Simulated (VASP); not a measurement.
# Ga2BiAs (R3m) in VASP: single point with LDA

Aim: the single point of Ga2BiAs with LDA.

Everything below comes from runs of VASP 6.6.1. Logs are shortened: lines on timing, memory, paths and dates and some standing lists are left out, and cuts for length are marked.

**1. Starting point**

Symmetry: R3m, No. 160, trigonal system. Conventional cell: a = 4.340 Å, b = 4.340 Å, c = 21.178 Å, α = 90.00°, β = 90.00°, γ = 120.00°. Ga (site symmetry 3m) is surrounded by 1 As at 2.49 Å and 3 Bi at 2.72 Å. Ga (site symmetry 3m) is surrounded by 3 As at 2.60 Å and 1 Bi at 2.81 Å. Bi (site symmetry 3m) has 4 Ga at 2.72 to 2.81 Å as nearest neighbours. Around As (site symmetry 3m) lie 4 Ga at 2.49 to 2.60 Å.

The cell comes from a database or a generator and needn't be the stable form of this composition.

**2. Single point, LDA**

The input, INCAR:

```
SYSTEM = Ga2BiAs
ALGO     = Fast           ! electronic algorithm
EDIFF    = 1E-6           ! SCF threshold, eV
ENCUT    = 520            ! plane-wave cutoff, eV
GGA      = CA             ! functional
ISIF     = 2              ! what is computed and relaxed
ISMEAR   = 0              ! smearing method
LASPH    = .TRUE.         ! aspherical terms in the spheres
LCHARG   = .FALSE.        ! write CHGCAR
LREAL    = .FALSE.        ! projectors in reciprocal space
LWAVE    = .FALSE.        ! write WAVECAR
NBANDS   = 31             ! bands
NELM     = 100            ! most SCF steps
PREC     = Accurate       ! precision mode
SIGMA    = 0.1            ! smearing width, eV
```

The input, KPOINTS:

```
k-points
0
G
  12 12 12
  0 0 0
```

The input, POSCAR:

```
Ga2BiAs
1.0
    2.1701425313      1.2529323746      7.0593408384
   -2.1701425313      1.2529323746      7.0593408384
    0.0000000000     -2.5058647492      7.0593408384
Ga Bi As
2 1 1
Direct
    0.1171730000      0.1171730000      0.1171730000
    0.6328933300      0.6328933300      0.6328933300
    0.5004310000      0.5004310000      0.5004310000
    0.9995026700      0.9995026700      0.9995026700
```

Potentials or basis: VASP PAW LDA potentials, release 64 (Ga_d, Bi_d, As).

Command:

```bash
> cat potpaw_LDA.64/Ga_d/POTCAR potpaw_LDA.64/Bi_d/POTCAR potpaw_LDA.64/As/POTCAR > POTCAR
> mpirun -np 1 vasp_std > vasp.out
```

OUTCAR:

```text
SYSTEM = Ga2BiAs
   EDIFF = 1E-6
   ENCUT = 520
   GGA = CA
   ISIF = 2
   ISMEAR = 0
   LASPH = .TRUE.
   LREAL = .FALSE.
   NELM = 100
   PREC = Accurate

 ion  position               nearest neighbor table
   1  0.117  0.117  0.117-   4 2.49   3 2.72   3 2.72   3 2.72
   2  0.633  0.633  0.633-   4 2.60   4 2.60   4 2.60   3 2.81
   3  0.500  0.500  0.500-   1 2.72   1 2.72   1 2.72   2 2.81
   4  1.000  1.000  1.000-   1 2.49   2 2.60   2 2.60   2 2.60

  LATTYP: Found a trigonal (rhomboedric) cell.
 ALAT       =     7.4909045658
 COS(alpha) =     0.8321435692

  Lattice vectors:

 A1 = (   2.1701425313,   1.2529323746,   7.0593408384)
 A2 = (  -2.1701425313,   1.2529323746,   7.0593408384)
 A3 = (   0.0000000000,  -2.5058647492,   7.0593408384)

Analysis of symmetry for initial positions (statically):
=====================================================================
 Subroutine PRICEL returns:
 Original cell was already a primitive cell.

 Routine SETGRP: Setting up the symmetry group for a
 trigonal (rhombohedral) supercell.

 Subroutine GETGRP returns: Found  6 space group operations
 (whereof  6 operations were pure point group operations)
 out of a pool of 12 trial point group operations.

The static configuration has the point symmetry C_3v.

Analysis of symmetry for dynamics (positions and initial velocities):
=====================================================================
 Subroutine PRICEL returns:
 Original cell was already a primitive cell.

 Routine SETGRP: Setting up the symmetry group for a
 trigonal (rhombohedral) supercell.

 Subroutine GETGRP returns: Found  6 space group operations
 (whereof  6 operations were pure point group operations)
 out of a pool of 12 trial point group operations.

The dynamic configuration has the point symmetry C_3v.

 Subroutine INISYM returns: Found  6 space group operations
 (whereof  6 operations are pure point group operations),
 and found     1 'primitive' translations

----------------------------------------------------------------------------------------

                                     Primitive cell

  volume of cell :     115.1679

  direct lattice vectors                    reciprocal lattice vectors
     2.170142531  1.252932375  7.059340838     0.230399613  0.133021279  0.047218762
    -2.170142531  1.252932375  7.059340838    -0.230399613  0.133021279  0.047218762
     0.000000000 -2.505864749  7.059340838     0.000000000 -0.266042558  0.047218762

  length of vectors
     7.490904566  7.490904566  7.490904566     0.270200396  0.270200396  0.270200396

  position of ions in fractional coordinates (direct lattice)
     0.117173000  0.117173000  0.117173000
     0.632893330  0.632893330  0.632893330
     0.500431000  0.500431000  0.500431000
     0.999502670  0.999502670  0.999502670

  ion indices of the primitive-cell ions
   primitive index   ion index
                 1           1
                 2           2
                 3           3
                 4           4

----------------------------------------------------------------------------------------

 KPOINTS: k-points

Automatic generation of k-mesh.
 Grid dimensions read from file:
 generate k-points for:   12   12   12

 Generating k-lattice:

  Cartesian coordinates                     Fractional coordinates (reciprocal lattice)
     0.019199968  0.011085107  0.003934897     0.083333333  0.000000000  0.000000000
    -0.019199968  0.011085107  0.003934897     0.000000000  0.083333333  0.000000000
     0.000000000 -0.022170213  0.003934897     0.000000000  0.000000000  0.083333333

  Length of vectors
     0.022516700  0.022516700  0.022516700

  Shift w.r.t. Gamma in fractional coordinates (k-lattice)
     0.000000000  0.000000000  0.000000000

 Subroutine IBZKPT returns following result:
 ===========================================

 Found    189 irreducible k-points:

 Following reciprocal coordinates:
            Coordinates               Weight
  0.000000  0.000000  0.000000      1.000000
  0.083333  0.000000 -0.000000      6.000000
  0.166667  0.000000  0.000000      6.000000
  0.250000  0.000000  0.000000      6.000000
  0.333333 -0.000000  0.000000      6.000000
  0.416667  0.000000 -0.000000      6.000000
[... 16 lines left out ...]
  0.500000  0.166667  0.000000     12.000000
 -0.416667  0.166667  0.000000     12.000000
 [... further k-points ...]
   k-points           NKPTS =    189   k-points in BZ     NKDIM =    189   number of bands    NBANDS=     31
   number of dos      NEDOS =    301   number of ions     NIONS =      4
   total plane-waves  NPLWV = 175616
   dimension x,y,z NGX =    56 NGY =   56 NGZ =   56
   dimension x,y,z NGXF=   112 NGYF=  112 NGZF=  112
   ions per type =               2   1   1
   NGX,Y,Z   is equivalent  to a cutoff of  12.43, 12.43, 12.43 a.u.
   NGXF,Y,Z  is equivalent  to a cutoff of  24.86, 24.86, 24.86 a.u.
 SYSTEM =  Ga2BiAs
   PREC   = accura    normal or accurate (medium, high low for compatibility)
   ISTART =      0    job   : 0-new  1-cont  2-samecut
   ICHARG =      2    charge: 1-file 2-atom 10-const
   ISPIN  =      1    spin polarized calculation?
   LNONCOLLINEAR =      F non collinear calculations
   LSORBIT =      F    spin-orbit coupling
   LASPH  =      T    aspherical Exc in radial PAW
   ENCUT  =  520.0 eV  38.22 Ry    6.18 a.u.  13.93 13.93 13.93*2*pi/ulx,y,z
   NELM   =    100;   NELMIN=  2; NELMDL= -5     # of ELM steps
   EDIFF  = 0.1E-05   stopping-criterion for ELM
   LREAL  =      F    real-space projection
   EDIFFG = 0.1E-04   stopping-criterion for IOM
   NSW    =      0    number of steps for IOM
   IBRION =     -1    ionic relax: 0-MD 1-quasi-New 2-CG
   NFREE  =      0    steps in history (QN), initial steepest desc. (CG)
   ISIF   =      2    stress and relaxation
   ISYM   =      2    0-nonsym 1-usesym 2-fastsym
   POTIM  = 0.5000    time-step for ionic-motion
   TEBEG  =    0.0;   TEEND  =   0.0 temperature during run
   PSTRESS=    0.0 pullay stress
   NELECT =      46.0000    total number of electrons
   NUPDOWN=      -1.0000    fix difference up-down
   EMIN   =  10.00;   EMAX   =-10.00  energy-range for DOS
   EFERMI =   0.00;   METHOD = LEGACY
   ISMEAR =     0;   SIGMA  =   0.10  broadening in eV -4-tet -1-fermi 0-gaus
   EFERMI_NEDOS =   21; number of points for ismear=-14 and -15
   IALGO  =     68    algorithm
   IMIX   =      4    mixing-type and parameters
     AMIX     =   0.40;   BMIX     =  1.00
     AMIX_MAG =   1.60;   BMIX_MAG =  1.00
  volume/ion in A,a.u.               =      28.79       194.30
  Fermi-wavevector in a.u.,A,eV,Ry     =   1.205638  2.278326 19.776933  1.453564
  Thomas-Fermi vector in A             =   2.341329
   LORBIT       =      0    0 simple, 1 ext, 2 COOP (PROOUT), +10 PAW based schemes
   GGA     = CA    functional components
   LHFCALC =     F    Hartree Fock is set to
   AEXX    =    0.0000 exact exchange contribution
   IVDW    =     0    specifies the selected vdW correction
   LEPSILON=     F    determine dielectric tensor
   LRPA    =     F    only Hartree local field effects (RPA)
 non-spin polarized calculation
 RMM-DIIS sequential band-by-band and
 Gauss-broadening in eV      SIGMA  =   0.10
  energy-cutoff  :      520.00
  volume of cell :      115.17
 maximum number of plane-waves:      3118
   NGX = 27   NGY = 27   NGZ = 27

 number of electron      45.9999999 magnetization

 Free energy of the ion-electron system (eV)
  ---------------------------------------------------
  ext. energy  EPLUGINS =         0.00000000
  ---------------------------------------------------
  free energy    TOTEN  =       -17.29241538 eV

  energy without entropy =      -17.28906977  energy(sigma->0) =      -17.29074257

 E-fermi :   3.7318     XC(G=0):  -9.3552

 val. band max:        3.7129391007   @ k =   0.0833   0.0000  -0.0000
 cond. band min:       3.7398625651   @ k =   0.2500   0.2500   0.1667
 fundamental gap:      0.0269234645
 Fermi energy:         3.7318018450

 k-point     1 :       0.0000    0.0000    0.0000
  band No.  band energies     occupation
      1     -18.6399      2.00000
      2     -18.6399      2.00000
      3     -18.6354      2.00000
      4     -18.6003      2.00000
      5     -18.6003      2.00000
      6     -11.6088      2.00000
[... 23 lines left out ...]
     30       7.6691      0.00000
     31       9.1961      0.00000

 k-point     2 :       0.0833    0.0000   -0.0000
  band No.  band energies     occupation
      1     -18.6403      2.00000
      2     -18.6392      2.00000
      3     -18.6348      2.00000
      4     -18.6005      2.00000
      5     -18.5998      2.00000
      6     -11.6088      2.00000
[... 23 lines left out ...]
     30       7.8822      0.00000
     31       9.5994      0.00000

 k-point     3 :       0.1667    0.0000    0.0000
  band No.  band energies     occupation
      1     -18.6414      2.00000
      2     -18.6373      2.00000
      3     -18.6328      2.00000
      4     -18.6012      2.00000
      5     -18.5985      2.00000
      6     -11.6092      2.00000
[... 23 lines left out ...]
     30       8.4354      0.00000
     31      10.1749      0.00000

 k-point     4 :       0.2500    0.0000    0.0000
  band No.  band energies     occupation
      1     -18.6430      2.00000
      2     -18.6350      2.00000
      3     -18.6301      2.00000
      4     -18.6019      2.00000
      5     -18.5965      2.00000
      6     -11.6111      2.00000
[... 635 lines left out ...]
     30       9.3749      0.00000
     31      10.0219      0.00000

 k-point    23 :       0.5000    0.1667    0.0000
  band No.  band energies     occupation
      1     -18.6431      2.00000
      2     -18.6334      2.00000
      3     -18.6254      2.00000
      4     -18.6014      2.00000
      5     -18.5936      2.00000
      6     -11.6162      2.00000
[... 23 lines left out ...]
     30       9.5790      0.00000
     31      10.3643      0.00000

 k-point    24 :      -0.4167    0.1667    0.0000
  band No.  band energies     occupation
      1     -18.6433      2.00000
      2     -18.6329      2.00000
      3     -18.6250      2.00000
      4     -18.6012      2.00000
      5     -18.5933      2.00000
      6     -11.6170      2.00000
[... 23 lines left out ...]
     30       9.7093      0.00000
     31      10.4881      0.00000

 [... further k-points ...]

------------------------ aborting loop because EDIFF is reached ----------------------------------------

  FORCE on cell =-STRESS in cart. coord.  units (eV):
  Direction    XX          YY          ZZ          XY          YZ          ZX
  --------------------------------------------------------------------------------------
  -------------------------------------------------------------------------------------
  Total       -3.0421435     -3.0421435     -2.7069312     -0.0000000     -0.0000000      0.0000000
  in kB      -42.3212992    -42.3212992    -37.6579361     -0.0000000     -0.0000000      0.0000000
  external PRESSURE =     -40.7668448 kB  Pullay stress =       0.0000000 kB

 VOLUME and BASIS-vectors are now :
 -----------------------------------------------------------------------------
  energy-cutoff  :      520.00
  volume of cell :      115.17
      direct lattice vectors                 reciprocal lattice vectors
     2.170142531  1.252932375  7.059340838     0.230399613  0.133021279  0.047218762
    -2.170142531  1.252932375  7.059340838    -0.230399613  0.133021279  0.047218762
     0.000000000 -2.505864749  7.059340838     0.000000000 -0.266042558  0.047218762

 POSITION                                       TOTAL-FORCE (eV/Angst)
 -----------------------------------------------------------------------------------
      0.00000      0.00000      2.48149         0.000000     -0.000000      0.003971
      0.00000      0.00000     13.40343         0.000000     -0.000000     -0.131841
      0.00000      0.00000     10.59814         0.000000     -0.000000     -0.022852
      0.00000      0.00000     21.16749         0.000000      0.000000      0.150723
 -----------------------------------------------------------------------------------
    total drift:                                0.000000     -0.000000     -0.000465

  FREE ENERGIE OF THE ION-ELECTRON SYSTEM (eV)
  ---------------------------------------------------
  free  energy   TOTEN  =       -17.2924153775 eV

  energy  without entropy=      -17.2890697686  energy(sigma->0) =      -17.29074257
```

It took 13 min on 1 thread of Intel Xeon 6975P-C (Granite Rapids), shared host; peak memory 0.81 GiB.

What came out:

| Item | Value |
| --- | --- |
| Free energy | -17.2924 eV |
| Pressure | -4.1 GPa |
| Largest force | 0.151 eV/Å |
| Band gap on the k mesh | none (metal or under the smearing width) |

Forces on the atoms (eV/Å):
```
Ga   0.000  0.000  0.004
Ga   0.000  0.000 -0.132
Bi   0.000  0.000 -0.023
As   0.000  0.000  0.151
```

Caveat: spin-orbit coupling is left out, which moves the levels of the heavy elements.
